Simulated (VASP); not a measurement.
Write the native input for VASP 6.6.1 that does the following.

```
Task                   : md scan
Functional             : LDA
Potentials or basis    : VASP PAW LDA potentials, release 64 (F, Li_sv)
Cutoff                 : 500 eV
k mesh                 : 5 × 5 × 5
Occupations            : gaussian, width 0.03 eV
Spin                   : no spin polarisation
Mode name              : optical mode at Gamma along x
Step ang               : 0.02
Start ang              : -0.08
Mode mass amu          : 5.08315
Ladder                 : scan
Ladder role            : point
Ladder axis            : ENCUT
Ladder value           : 500
Further INCAR settings : ALGO = Normal; EDIFF = 1e-07; ISYM = 0; IBRION = 0; POTIM = 1; NSW = 9
```

The structure of LiF lies in POSCAR:

```
LiF
1.0
    2.5595330000      0.0000000000      0.0000000000
    0.0000000000      2.5595330000      0.0000000000
    0.0000000000      0.0000000000      2.5595330000
F Li
1 1
Direct
    0.4916373198      0.5000000000      0.5000000000
    0.0228930215      0.0000000000      0.0000000000

    0.0053511390   0.0000000000   0.0000000000
   -0.0146488610   0.0000000000   0.0000000000
```

Measurements of this composition are mostly on another form, of space group No. 225.

The input as run:

INCAR

```
ALGO = Normal ; EDIFF = 1E-7
ENCUT = 500 ; GGA = CA
IBRION = 0 ; ISMEAR = 0
ISYM = 0 ; KPAR = 2
LASPH = T ; LCHARG = F
LREAL = F ; LWAVE = F
NELMIN = 4 ; NSW = 9
POTIM = 1 ; PREC = Accurate
SIGMA = 0.03 ; SMASS = -2
```

KPOINTS

```
Automatic mesh
0
Gamma
  5 5 5
  0 0 0
```

Potentials or basis: VASP PAW LDA potentials, release 64 (F, Li_sv).

Launch:

```bash
$ cat potpaw_LDA.64/F/POTCAR potpaw_LDA.64/Li_sv/POTCAR > POTCAR
$ mpirun -np 2 vasp_std > vasp.out
```

Wall time 11 s on 2 MPI ranks on Intel(R) Xeon(R) Platinum 8259CL CPU @ 2.50GHz (Skylake/Cascade Lake) (shared host), peak memory 0.13 GiB a rank.
